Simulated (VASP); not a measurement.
# SrAl2H2 (P-3m1) in VASP: notebook

The runs below take SrAl2H2 through single point, with PBEsol.

Program: VASP 6.6.1. These are calculated values, not measurements. Logs are shortened: lines on timing, memory, paths and dates and some standing lists are left out, and cuts for length are marked.

### 1 The cell of the first run

It takes space group P-3m1 (No. 164, trigonal). The conventional cell has a = 4.587 Å, b = 4.587 Å, c = 4.595 Å, α = 90.00°, β = 90.00°, γ = 120.00°. Within 3.5 Å of Sr (site symmetry -3m) lie 6 H at 2.69 Å and 6 Al at 3.39 Å. Within 2.2 Å of Al (site symmetry 3m) lie 1 H at 1.66 Å. H (site symmetry 3m) has 1 Al at 1.66 Å within 2.2 Å.

### 2 Single point, PBEsol

File INCAR:

```
SYSTEM = SrAl2H2
  ALGO = Normal
  EDIFF = 1E-6
  ENCUT = 520
  GGA = PS
  ISIF = 2
  ISMEAR = 0
  LASPH = .TRUE.
  LCHARG = .FALSE.
  LREAL = .FALSE.
  LWAVE = .FALSE.
  NBANDS = 17
  NELM = 80
  PREC = Accurate
  SIGMA = 0.15
```

File KPOINTS:

```
k-points
0
G
  12 12 12
  0 0 0
```

File POSCAR:

```
SrAl2H2
1.0
    4.5872960258      0.0000000000      0.0000000000
   -2.2936480129      3.9727148930      0.0000000000
    0.0000000000      0.0000000000      4.5946413603
Sr Al H
1 2 2
Direct
    0.0000000000      0.0000000000      0.0000000000
    0.3333333333      0.6666666667      0.4589000000
    0.6666666667      0.3333333333      0.5411000000
    0.3333333333      0.6666666667      0.0976000000
    0.6666666667      0.3333333333      0.9024000000
```

Potentials or basis: VASP PAW PBE potentials, release 64 (Sr_sv, Al, H).

On the command line:

```sh
cat potpaw_PBE.64/Sr_sv/POTCAR potpaw_PBE.64/Al/POTCAR potpaw_PBE.64/H/POTCAR > POTCAR
mpirun -np 1 vasp_std > vasp.out
```

OUTCAR:

```text
SYSTEM = SrAl2H2
   EDIFF = 1E-6
   ENCUT = 520
   GGA = PS
   ISIF = 2
   ISMEAR = 0
   LASPH = .TRUE.
   LREAL = .FALSE.
   NELM = 80
   PREC = Accurate

 ion  position               nearest neighbor table
   1  0.000  0.000  0.000-   4 2.69   5 2.69   4 2.69   5 2.69   5 2.69   4 2.69   2 3.39   3 3.39
                             2 3.39   3 3.39   2 3.39   3 3.39   3 3.63   2 3.63   2 3.63   3 3.63
   2  0.333  0.667  0.459-   4 1.66   3 2.68   3 2.68   3 2.68   1 3.39   1 3.39   1 3.39   1 3.63
                             1 3.63   1 3.63
   3  0.667  0.333  0.541-   5 1.66   2 2.68   2 2.68   2 2.68   1 3.39   1 3.39   1 3.39   1 3.63
                             1 3.63   1 3.63
   4  0.333  0.667  0.098-   2 1.66   1 2.69   1 2.69   1 2.69
   5  0.667  0.333  0.902-   3 1.66   1 2.69   1 2.69   1 2.69

  LATTYP: Found a hexagonal cell.
 ALAT       =     4.5872960258
 C/A-ratio  =     1.0016012340

  Lattice vectors:

 A1 = (   4.5872960258,   0.0000000000,   0.0000000000)
 A2 = (  -2.2936480129,   3.9727148930,   0.0000000000)
 A3 = (   0.0000000000,   0.0000000000,   4.5946413603)

Analysis of symmetry for initial positions (statically):
=====================================================================
 Subroutine PRICEL returns:
 Original cell was already a primitive cell.

 Routine SETGRP: Setting up the symmetry group for a
 hexagonal supercell.

 Subroutine GETGRP returns: Found 12 space group operations
 (whereof 12 operations were pure point group operations)
 out of a pool of 24 trial point group operations.

The static configuration has the point symmetry D_3d.

Analysis of symmetry for dynamics (positions and initial velocities):
=====================================================================
 Subroutine PRICEL returns:
 Original cell was already a primitive cell.

 Routine SETGRP: Setting up the symmetry group for a
 hexagonal supercell.

 Subroutine GETGRP returns: Found 12 space group operations
 (whereof 12 operations were pure point group operations)
 out of a pool of 24 trial point group operations.

The dynamic configuration has the point symmetry D_3d.

 Subroutine INISYM returns: Found 12 space group operations
 (whereof 12 operations are pure point group operations),
 and found     1 'primitive' translations

----------------------------------------------------------------------------------------

                                     Primitive cell

  volume of cell :      83.7328

  direct lattice vectors                    reciprocal lattice vectors
     4.587296026  0.000000000  0.000000000     0.217993344  0.125858516  0.000000000
    -2.293648013  3.972714893  0.000000000     0.000000000  0.251717032  0.000000000
     0.000000000  0.000000000  4.594641360     0.000000000  0.000000000  0.217644844

  length of vectors
     4.587296026  4.587296026  4.594641360     0.251717032  0.251717032  0.217644844

  position of ions in fractional coordinates (direct lattice)
     0.000000000  0.000000000  0.000000000
     0.333333333  0.666666667  0.458900000
     0.666666667  0.333333333  0.541100000
     0.333333333  0.666666667  0.097600000
     0.666666667  0.333333333  0.902400000

  ion indices of the primitive-cell ions
   primitive index   ion index
                 1           1
                 2           2
                 3           3
                 4           4
                 5           5

----------------------------------------------------------------------------------------

 KPOINTS: k-points

Automatic generation of k-mesh.
 Grid dimensions read from file:
 generate k-points for:   12   12   12

 Generating k-lattice:

  Cartesian coordinates                     Fractional coordinates (reciprocal lattice)
     0.018166112  0.010488210  0.000000000     0.083333333  0.000000000  0.000000000
     0.000000000  0.020976419  0.000000000     0.000000000  0.083333333  0.000000000
     0.000000000  0.000000000  0.018137070     0.000000000  0.000000000  0.083333333

  Length of vectors
     0.020976419  0.020976419  0.018137070

  Shift w.r.t. Gamma in fractional coordinates (k-lattice)
     0.000000000  0.000000000  0.000000000

 Subroutine IBZKPT returns following result:
 ===========================================

 Found    193 irreducible k-points:

 Following reciprocal coordinates:
            Coordinates               Weight
  0.000000  0.000000  0.000000      1.000000
  0.083333 -0.000000  0.000000      6.000000
  0.166667 -0.000000  0.000000      6.000000
  0.250000 -0.000000  0.000000      6.000000
  0.333333 -0.000000  0.000000      6.000000
  0.416667 -0.000000  0.000000      6.000000
[... 16 lines left out ...]
  0.166667 -0.000000  0.083333      6.000000
  0.000000  0.166667  0.083333      6.000000
 [... further k-points ...]
   k-points           NKPTS =    193   k-points in BZ     NKDIM =    193   number of bands    NBANDS=     17
   number of dos      NEDOS =    301   number of ions     NIONS =      5
   total plane-waves  NPLWV =  46656
   dimension x,y,z NGX =    36 NGY =   36 NGZ =   36
   dimension x,y,z NGXF=    72 NGYF=   72 NGZF=   72
   ions per type =               1   2   2
   NGX,Y,Z   is equivalent  to a cutoff of  13.05, 13.05, 13.03 a.u.
   NGXF,Y,Z  is equivalent  to a cutoff of  26.09, 26.09, 26.05 a.u.
 SYSTEM =  SrAl2H2
   PREC   = accura    normal or accurate (medium, high low for compatibility)
   ISTART =      0    job   : 0-new  1-cont  2-samecut
   ICHARG =      2    charge: 1-file 2-atom 10-const
   ISPIN  =      1    spin polarized calculation?
   LNONCOLLINEAR =      F non collinear calculations
   LSORBIT =      F    spin-orbit coupling
   LASPH  =      T    aspherical Exc in radial PAW
   ENCUT  =  520.0 eV  38.22 Ry    6.18 a.u.   8.53  8.53  8.54*2*pi/ulx,y,z
   NELM   =     80;   NELMIN=  2; NELMDL= -5     # of ELM steps
   EDIFF  = 0.1E-05   stopping-criterion for ELM
   LREAL  =      F    real-space projection
   EDIFFG = 0.1E-04   stopping-criterion for IOM
   NSW    =      0    number of steps for IOM
   IBRION =     -1    ionic relax: 0-MD 1-quasi-New 2-CG
   NFREE  =      0    steps in history (QN), initial steepest desc. (CG)
   ISIF   =      2    stress and relaxation
   ISYM   =      2    0-nonsym 1-usesym 2-fastsym
   POTIM  = 0.5000    time-step for ionic-motion
   TEBEG  =    0.0;   TEEND  =   0.0 temperature during run
   PSTRESS=    0.0 pullay stress
   NELECT =      18.0000    total number of electrons
   NUPDOWN=      -1.0000    fix difference up-down
   EMIN   =  10.00;   EMAX   =-10.00  energy-range for DOS
   EFERMI =   0.00;   METHOD = LEGACY
   ISMEAR =     0;   SIGMA  =   0.15  broadening in eV -4-tet -1-fermi 0-gaus
   EFERMI_NEDOS =   21; number of points for ismear=-14 and -15
   IALGO  =     38    algorithm
   IMIX   =      4    mixing-type and parameters
     AMIX     =   0.40;   BMIX     =  1.00
     AMIX_MAG =   1.60;   BMIX_MAG =  1.00
  volume/ion in A,a.u.               =      16.75       113.01
  Fermi-wavevector in a.u.,A,eV,Ry     =   0.980694  1.853244 13.085562  0.961762
  Thomas-Fermi vector in A             =   2.111644
   LORBIT       =      0    0 simple, 1 ext, 2 COOP (PROOUT), +10 PAW based schemes
   GGA     = PS    functional components
   LHFCALC =     F    Hartree Fock is set to
   AEXX    =    0.0000 exact exchange contribution
   IVDW    =     0    specifies the selected vdW correction
   LEPSILON=     F    determine dielectric tensor
   LRPA    =     F    only Hartree local field effects (RPA)
 non-spin polarized calculation
 Gauss-broadening in eV      SIGMA  =   0.15
  energy-cutoff  :      520.00
  volume of cell :       83.73
 maximum number of plane-waves:      2298
 NGX is ok and might be reduce to    36
   NGX = 17   NGY = 17   NGZ = 17

 number of electron      18.0000001 magnetization

 Free energy of the ion-electron system (eV)
  ---------------------------------------------------
  ext. energy  EPLUGINS =         0.00000000
  ---------------------------------------------------
  free energy    TOTEN  =       -18.10850108 eV

  energy without entropy =      -18.10594869  energy(sigma->0) =      -18.10722488

 E-fermi :   3.9872     XC(G=0):  -9.2000

 val. band max:        3.9720308735   @ k =   0.4167  -0.0000   0.0000
 cond. band min:       3.9912882075   @ k =   0.0833  -0.0000   0.4167
 fundamental gap:      0.0192573340
 Fermi energy:         3.9872141672

 k-point     1 :       0.0000    0.0000    0.0000
  band No.  band energies     occupation
      1     -31.6441      2.00000
      2     -13.6827      2.00000
      3     -13.6600      2.00000
      4     -13.6600      2.00000
      5      -4.7548      2.00000
      6      -0.2782      2.00000
[... 9 lines left out ...]
     16       8.6137      0.00000
     17       8.6137      0.00000

 k-point     2 :       0.0833   -0.0000    0.0000
  band No.  band energies     occupation
      1     -31.6438      2.00000
      2     -13.6816      2.00000
      3     -13.6690      2.00000
      4     -13.6616      2.00000
      5      -4.6855      2.00000
      6      -0.3995      2.00000
[... 9 lines left out ...]
     16       8.3885      0.00000
     17       8.7583      0.00000

 k-point     3 :       0.1667   -0.0000    0.0000
  band No.  band energies     occupation
      1     -31.6429      2.00000
      2     -13.6936      2.00000
      3     -13.6785      2.00000
      4     -13.6661      2.00000
      5      -4.4830      2.00000
      6      -0.7181      2.00000
[... 9 lines left out ...]
     16       8.4659      0.00000
     17       9.1897      0.00000

 k-point     4 :       0.2500   -0.0000    0.0000
  band No.  band energies     occupation
      1     -31.6417      2.00000
      2     -13.7265      2.00000
      3     -13.6743      2.00000
      4     -13.6723      2.00000
      5      -4.1632      2.00000
      6      -1.1474      2.00000
[... 9 lines left out ...]
     16       8.9182      0.00000
     17       9.8624      0.00000
[... 343 lines left out ...]
      1     -31.6436      2.00000
      2     -13.6868      2.00000
      3     -13.6685      2.00000
      4     -13.6612      2.00000
      5      -4.6358      2.00000
      6      -0.5246      2.00000
[... 9 lines left out ...]
     16       8.4020      0.00000
     17       8.6400      0.00000

 k-point    23 :       0.1667   -0.0000    0.0833
  band No.  band energies     occupation
      1     -31.6428      2.00000
      2     -13.6934      2.00000
      3     -13.6831      2.00000
      4     -13.6657      2.00000
      5      -4.4336      2.00000
      6      -0.7963      2.00000
[... 9 lines left out ...]
     16       8.3576      0.00000
     17       9.0389      0.00000

 k-point    24 :       0.0000    0.1667    0.0833
  band No.  band energies     occupation
      1     -31.6428      2.00000
      2     -13.6930      2.00000
      3     -13.6836      2.00000
      4     -13.6657      2.00000
      5      -4.4367      2.00000
      6      -0.7644      2.00000
[... 9 lines left out ...]
     16       8.7836      0.00000
     17       8.8137      0.00000

 [... further k-points ...]
[... 5 lines left out ...]
  --------------------------------------------------------------------------------------
  -------------------------------------------------------------------------------------
  Total       -1.4446492     -1.4446492      1.1701559      0.0000000      0.0000000     -0.0000000
  in kB      -27.6424919    -27.6424919     22.3902277      0.0000000      0.0000000     -0.0000000
  external PRESSURE =     -10.9649187 kB  Pullay stress =       0.0000000 kB

 VOLUME and BASIS-vectors are now :
 -----------------------------------------------------------------------------
  energy-cutoff  :      520.00
  volume of cell :       83.73
      direct lattice vectors                 reciprocal lattice vectors
     4.587296026  0.000000000  0.000000000     0.217993344  0.125858516  0.000000000
    -2.293648013  3.972714893  0.000000000     0.000000000  0.251717032  0.000000000
     0.000000000  0.000000000  4.594641360     0.000000000  0.000000000  0.217644844

 POSITION                                       TOTAL-FORCE (eV/Angst)
 -----------------------------------------------------------------------------------
      0.00000      0.00000      0.00000         0.000000      0.000000      0.000000
     -0.00000      2.64848      2.10848        -0.000000     -0.000000      0.513566
      2.29365      1.32424      2.48616         0.000000      0.000000     -0.513566
     -0.00000      2.64848      0.44844        -0.000000     -0.000000     -0.512159
      2.29365      1.32424      4.14620         0.000000      0.000000      0.512159
 -----------------------------------------------------------------------------------
    total drift:                               -0.000000      0.000000     -0.000000

  FREE ENERGIE OF THE ION-ELECTRON SYSTEM (eV)
  ---------------------------------------------------
  free  energy   TOTEN  =       -18.1085010810 eV

  energy  without entropy=      -18.1059486862  energy(sigma->0) =      -18.10722488
```

It took 4.8 min on 1 thread of Intel Xeon Platinum 8259CL at 2.50GHz (Skylake/Cascade Lake), shared host; peak memory 0.42 GiB.

Results:

```
Free energy            : -18.1085 eV
Pressure               : -1.1 GPa
Largest force          : 0.514 eV/Å
Band gap on the k mesh : zero (band 9 reaches 4.38 eV, above the bottom of band 10 at 3.87 eV)
```

Forces on the atoms (eV/Å):
```
Sr   0.000  0.000  0.000
Al   0.000  0.000  0.514
Al   0.000  0.000 -0.514
H    0.000  0.000 -0.512
H    0.000  0.000  0.512
```

Stress tensor (GPa, compression positive):
```
-2.76  0.00  0.00
 0.00 -2.76  0.00
 0.00  0.00  2.24
```

Levels at points of the mesh, in eV from the Fermi level:
```csv
k point,band 6,band 7,band 8,band 9,band 10,band 11,band 12,band 13
"(0.00, 0.00, 0.00)",-4.27,-3.06,-0.67,-0.67,0.45,2.63,2.63,3.81
"(0.50, 0.00, 0.00)",-6.41,-2.74,-1.67,-1.04,-0.12,2.20,2.59,2.79
"(0.00, 0.00, 0.50)",-6.85,-2.47,0.39,0.39,0.99,0.99,1.43,1.75
"(0.50, 0.00, 0.50)",-5.68,-4.10,-3.63,-1.38,1.36,2.70,3.66,4.57
```

Caveat: the PAW data sets were made with another functional, which shifts forces and pressure a little.

[end of part 1 of 2]
